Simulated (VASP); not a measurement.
# CaHg (Pm-3m) in VASP: single point with PBEsol

Aim: the single point of CaHg with PBEsol.

Everything below comes from runs of VASP 6.6.1. Logs are shortened: lines on timing, memory, paths and dates and some standing lists are left out, and cuts for length are marked.

**1. The structure**

It takes space group Pm-3m (No. 221, cubic). Conventional cell: a = 3.755 Å, b = 3.755 Å, c = 3.755 Å, α = 90.00°, β = 90.00°, γ = 90.00°. Ca (site symmetry m-3m) has 8 Hg at 3.25 Å as nearest neighbours. Around Hg (site symmetry m-3m) lie 8 Ca at 3.25 Å.

The cell comes from a database or a generator and needn't be the stable form of this composition.

**2. Single point, PBEsol**

INCAR

```
SYSTEM = CaHg
ALGO = Fast
EDIFF = 1E-7
ENCUT = 520
GGA = PS
ISIF = 2
ISMEAR = 0
LASPH = .TRUE.
LCHARG = .TRUE.
LELF = .TRUE.
LREAL = .FALSE.
LVHAR = .TRUE.
LWAVE = .FALSE.
NBANDS = 18
NELM = 60
PREC = Accurate
SIGMA = 0.15
```

KPOINTS

```
k-points
0
G
  12 12 12
  0 0 0
```

POSCAR

```
CaHg
1.0
    3.7546546800      0.0000000000      0.0000000000
    0.0000000000      3.7546546800      0.0000000000
    0.0000000000      0.0000000000      3.7546546800
Ca Hg
1 1
Direct
    0.0000000000      0.0000000000      0.0000000000
    0.5000000000      0.5000000000      0.5000000000
```

Potentials or basis: VASP PAW PBE potentials, release 64 (Ca_sv, Hg).

Launch:

```
cat potpaw_PBE.64/Ca_sv/POTCAR potpaw_PBE.64/Hg/POTCAR > POTCAR
mpirun -np 1 vasp_std > vasp.out
```

OUTCAR:

```text
SYSTEM = CaHg
   EDIFF = 1E-7
   ENCUT = 520
   GGA = PS
   ISIF = 2
   ISMEAR = 0
   LASPH = .TRUE.
   LREAL = .FALSE.
   NELM = 60
   PREC = Accurate

 ion  position               nearest neighbor table
   1  0.000  0.000  0.000-   2 3.25   2 3.25   2 3.25   2 3.25   2 3.25   2 3.25   2 3.25   2 3.25

   2  0.500  0.500  0.500-   1 3.25   1 3.25   1 3.25   1 3.25   1 3.25   1 3.25   1 3.25   1 3.25

  LATTYP: Found a simple cubic cell.
 ALAT       =     3.7546546800

  Lattice vectors:

 A1 = (   3.7546546800,   0.0000000000,   0.0000000000)
 A2 = (   0.0000000000,   3.7546546800,   0.0000000000)
 A3 = (   0.0000000000,   0.0000000000,   3.7546546800)

Analysis of symmetry for initial positions (statically):
=====================================================================
 Subroutine PRICEL returns:
 Original cell was already a primitive cell.

 Routine SETGRP: Setting up the symmetry group for a
 simple cubic supercell.

 Subroutine GETGRP returns: Found 48 space group operations
 (whereof 48 operations were pure point group operations)
 out of a pool of 48 trial point group operations.

The static configuration has the point symmetry O_h .

Analysis of symmetry for dynamics (positions and initial velocities):
=====================================================================
 Subroutine PRICEL returns:
 Original cell was already a primitive cell.

 Routine SETGRP: Setting up the symmetry group for a
 simple cubic supercell.

 Subroutine GETGRP returns: Found 48 space group operations
 (whereof 48 operations were pure point group operations)
 out of a pool of 48 trial point group operations.

The dynamic configuration has the point symmetry O_h .

 Subroutine INISYM returns: Found 48 space group operations
 (whereof 48 operations are pure point group operations),
 and found     1 'primitive' translations

----------------------------------------------------------------------------------------

                                     Primitive cell

  volume of cell :      52.9310

  direct lattice vectors                    reciprocal lattice vectors
     3.754654680  0.000000000  0.000000000     0.266336078  0.000000000  0.000000000
     0.000000000  3.754654680  0.000000000     0.000000000  0.266336078  0.000000000
     0.000000000  0.000000000  3.754654680     0.000000000  0.000000000  0.266336078

[... 75 lines left out ...]
   ISTART =      0    job   : 0-new  1-cont  2-samecut
   ICHARG =      2    charge: 1-file 2-atom 10-const
   ISPIN  =      1    spin polarized calculation?
   LNONCOLLINEAR =      F non collinear calculations
   LSORBIT =      F    spin-orbit coupling
   LASPH  =      T    aspherical Exc in radial PAW
   ENCUT  =  520.0 eV  38.22 Ry    6.18 a.u.   6.98  6.98  6.98*2*pi/ulx,y,z
   NELM   =     60;   NELMIN=  2; NELMDL= -5     # of ELM steps
   EDIFF  = 0.1E-06   stopping-criterion for ELM
   LREAL  =      F    real-space projection
   EDIFFG = 0.1E-05   stopping-criterion for IOM
   NSW    =      0    number of steps for IOM
   IBRION =     -1    ionic relax: 0-MD 1-quasi-New 2-CG
   NFREE  =      0    steps in history (QN), initial steepest desc. (CG)
   ISIF   =      2    stress and relaxation
   ISYM   =      2    0-nonsym 1-usesym 2-fastsym
   POTIM  = 0.5000    time-step for ionic-motion
   TEBEG  =    0.0;   TEEND  =   0.0 temperature during run
   PSTRESS=    0.0 pullay stress
   NELECT =      22.0000    total number of electrons
   NUPDOWN=      -1.0000    fix difference up-down
   EMIN   =  10.00;   EMAX   =-10.00  energy-range for DOS
   EFERMI =   0.00;   METHOD = LEGACY
   ISMEAR =     0;   SIGMA  =   0.15  broadening in eV -4-tet -1-fermi 0-gaus
   EFERMI_NEDOS =   21; number of points for ismear=-14 and -15
   IALGO  =     68    algorithm
   IMIX   =      4    mixing-type and parameters
     AMIX     =   0.40;   BMIX     =  1.00
     AMIX_MAG =   1.60;   BMIX_MAG =  1.00
  volume/ion in A,a.u.               =      26.47       178.60
  Fermi-wavevector in a.u.,A,eV,Ry     =   1.221741  2.308755 20.308742  1.492650
  Thomas-Fermi vector in A             =   2.356912
   LORBIT       =      0    0 simple, 1 ext, 2 COOP (PROOUT), +10 PAW based schemes
   GGA     = PS    functional components
   LHFCALC =     F    Hartree Fock is set to
   AEXX    =    0.0000 exact exchange contribution
   IVDW    =     0    specifies the selected vdW correction
   LEPSILON=     F    determine dielectric tensor
   LRPA    =     F    only Hartree local field effects (RPA)
 non-spin polarized calculation
 RMM-DIIS sequential band-by-band and
 Gauss-broadening in eV      SIGMA  =   0.15
  energy-cutoff  :      520.00
  volume of cell :       52.93
 maximum number of plane-waves:      1452
 NGX is ok and might be reduce to    28
   NGX = 13   NGY = 13   NGZ = 13

 number of electron      22.0000000 magnetization

 Free energy of the ion-electron system (eV)
  ---------------------------------------------------
  ext. energy  EPLUGINS =         0.00000000
  ---------------------------------------------------
  free energy    TOTEN  =        -3.93809203 eV

  energy without entropy =       -3.92429672  energy(sigma->0) =       -3.93119437

 E-fermi :   3.1532     XC(G=0):  -9.9359

 val. band max:        3.1497763770   @ k =   0.4167   0.3333   0.3333
 cond. band min:       3.1645182118   @ k =   0.2500   0.0833   0.0833
 fundamental gap:      0.0147418348
 Fermi energy:         3.1532381825

 k-point     1 :       0.0000    0.0000    0.0000
  band No.  band energies     occupation
      1     -37.9955      2.00000
      2     -19.0424      2.00000
      3     -19.0424      2.00000
      4     -19.0424      2.00000
      5      -4.3271      2.00000
      6      -4.3271      2.00000
[... 481 lines left out ...]
      5      -4.2379      2.00000
      6      -4.1869      2.00000
[... 10 lines left out ...]
     17       8.6427      0.00000
     18      10.0588      0.00000

 [... further k-points ...]
[... 5 lines left out ...]
  --------------------------------------------------------------------------------------
  -------------------------------------------------------------------------------------
  Total       -0.3503168     -0.3503168     -0.3503168      0.0000000      0.0000000     -0.0000000
  in kB      -10.6038013    -10.6038013    -10.6038013      0.0000000      0.0000000     -0.0000000
  external PRESSURE =     -10.6038013 kB  Pullay stress =       0.0000000 kB

 VOLUME and BASIS-vectors are now :
 -----------------------------------------------------------------------------
  energy-cutoff  :      520.00
  volume of cell :       52.93
      direct lattice vectors                 reciprocal lattice vectors
     3.754654680  0.000000000  0.000000000     0.266336078  0.000000000  0.000000000
     0.000000000  3.754654680  0.000000000     0.000000000  0.266336078  0.000000000
     0.000000000  0.000000000  3.754654680     0.000000000  0.000000000  0.266336078

 POSITION                                       TOTAL-FORCE (eV/Angst)
 -----------------------------------------------------------------------------------
      0.00000      0.00000      0.00000         0.000000      0.000000      0.000000
      1.87733      1.87733      1.87733         0.000000      0.000000      0.000000
 -----------------------------------------------------------------------------------
    total drift:                                0.000000      0.000000      0.000000

  FREE ENERGIE OF THE ION-ELECTRON SYSTEM (eV)
  ---------------------------------------------------
  free  energy   TOTEN  =        -3.9380920267 eV

  energy  without entropy=       -3.9242967174  energy(sigma->0) =       -3.93119437
```

OSZICAR:

```text
N       E                     dE             d eps       ncg     rms          rms(c)
DAV:   1     0.172192553679E+03    0.17219E+03   -0.11140E+04  3024   0.118E+03
DAV:   2     0.838057181382E+00   -0.17135E+03   -0.16567E+03  3148   0.312E+02
DAV:   3    -0.416856425641E+01   -0.50066E+01   -0.49704E+01  4220   0.554E+01
DAV:   4    -0.431478802793E+01   -0.14622E+00   -0.14574E+00  3930   0.657E+00
DAV:   5    -0.431725917790E+01   -0.24711E-02   -0.24678E-02  3856   0.751E-01    0.408E+00
RMM:   6    -0.394986404445E+01    0.36740E+00   -0.10783E+00  3097   0.682E+00    0.256E+00
RMM:   7    -0.394182638323E+01    0.80377E-02   -0.97919E-02  3596   0.189E+00    0.137E+00
RMM:   8    -0.393787250649E+01    0.39539E-02   -0.12300E-02  3839   0.119E+00    0.168E-01
RMM:   9    -0.393797161737E+01   -0.99111E-04   -0.37766E-03  4210   0.511E-01    0.470E-02
RMM:  10    -0.393803623852E+01   -0.64621E-04   -0.87966E-04  4261   0.174E-01    0.277E-02
RMM:  11    -0.393807157772E+01   -0.35339E-04   -0.28385E-04  4628   0.843E-02    0.122E-02
RMM:  12    -0.393808361077E+01   -0.12033E-04   -0.10090E-04  4673   0.447E-02    0.337E-03
RMM:  13    -0.393808872842E+01   -0.51177E-05   -0.34924E-05  4972   0.223E-02    0.147E-03
RMM:  14    -0.393809068839E+01   -0.19600E-05   -0.13124E-05  4516   0.111E-02    0.738E-04
RMM:  15    -0.393809141789E+01   -0.72950E-06   -0.55365E-06  3978   0.717E-03    0.353E-04
RMM:  16    -0.393809177415E+01   -0.35626E-06   -0.25614E-06  3579   0.457E-03    0.104E-04
RMM:  17    -0.393809193318E+01   -0.15903E-06   -0.12280E-06  2969   0.301E-03    0.868E-05
RMM:  18    -0.393809202666E+01   -0.93477E-07   -0.68325E-07  2805   0.227E-03
   1 F= -.39380920E+01 E0= -.39311944E+01  d E =-.137953E-01
```

Wall time 37 s (1 thread of Intel Xeon 6975P-C (Granite Rapids), shared host); peak memory 0.21 GiB.

Results:

| Item | Value |
| --- | --- |
| Free energy | -3.9381 eV |
| Pressure | -1.1 GPa |
| Band gap on the k mesh | none (metal or under the smearing width) |

Caveat: the PAW data sets were made with another functional, which shifts forces and pressure a little.
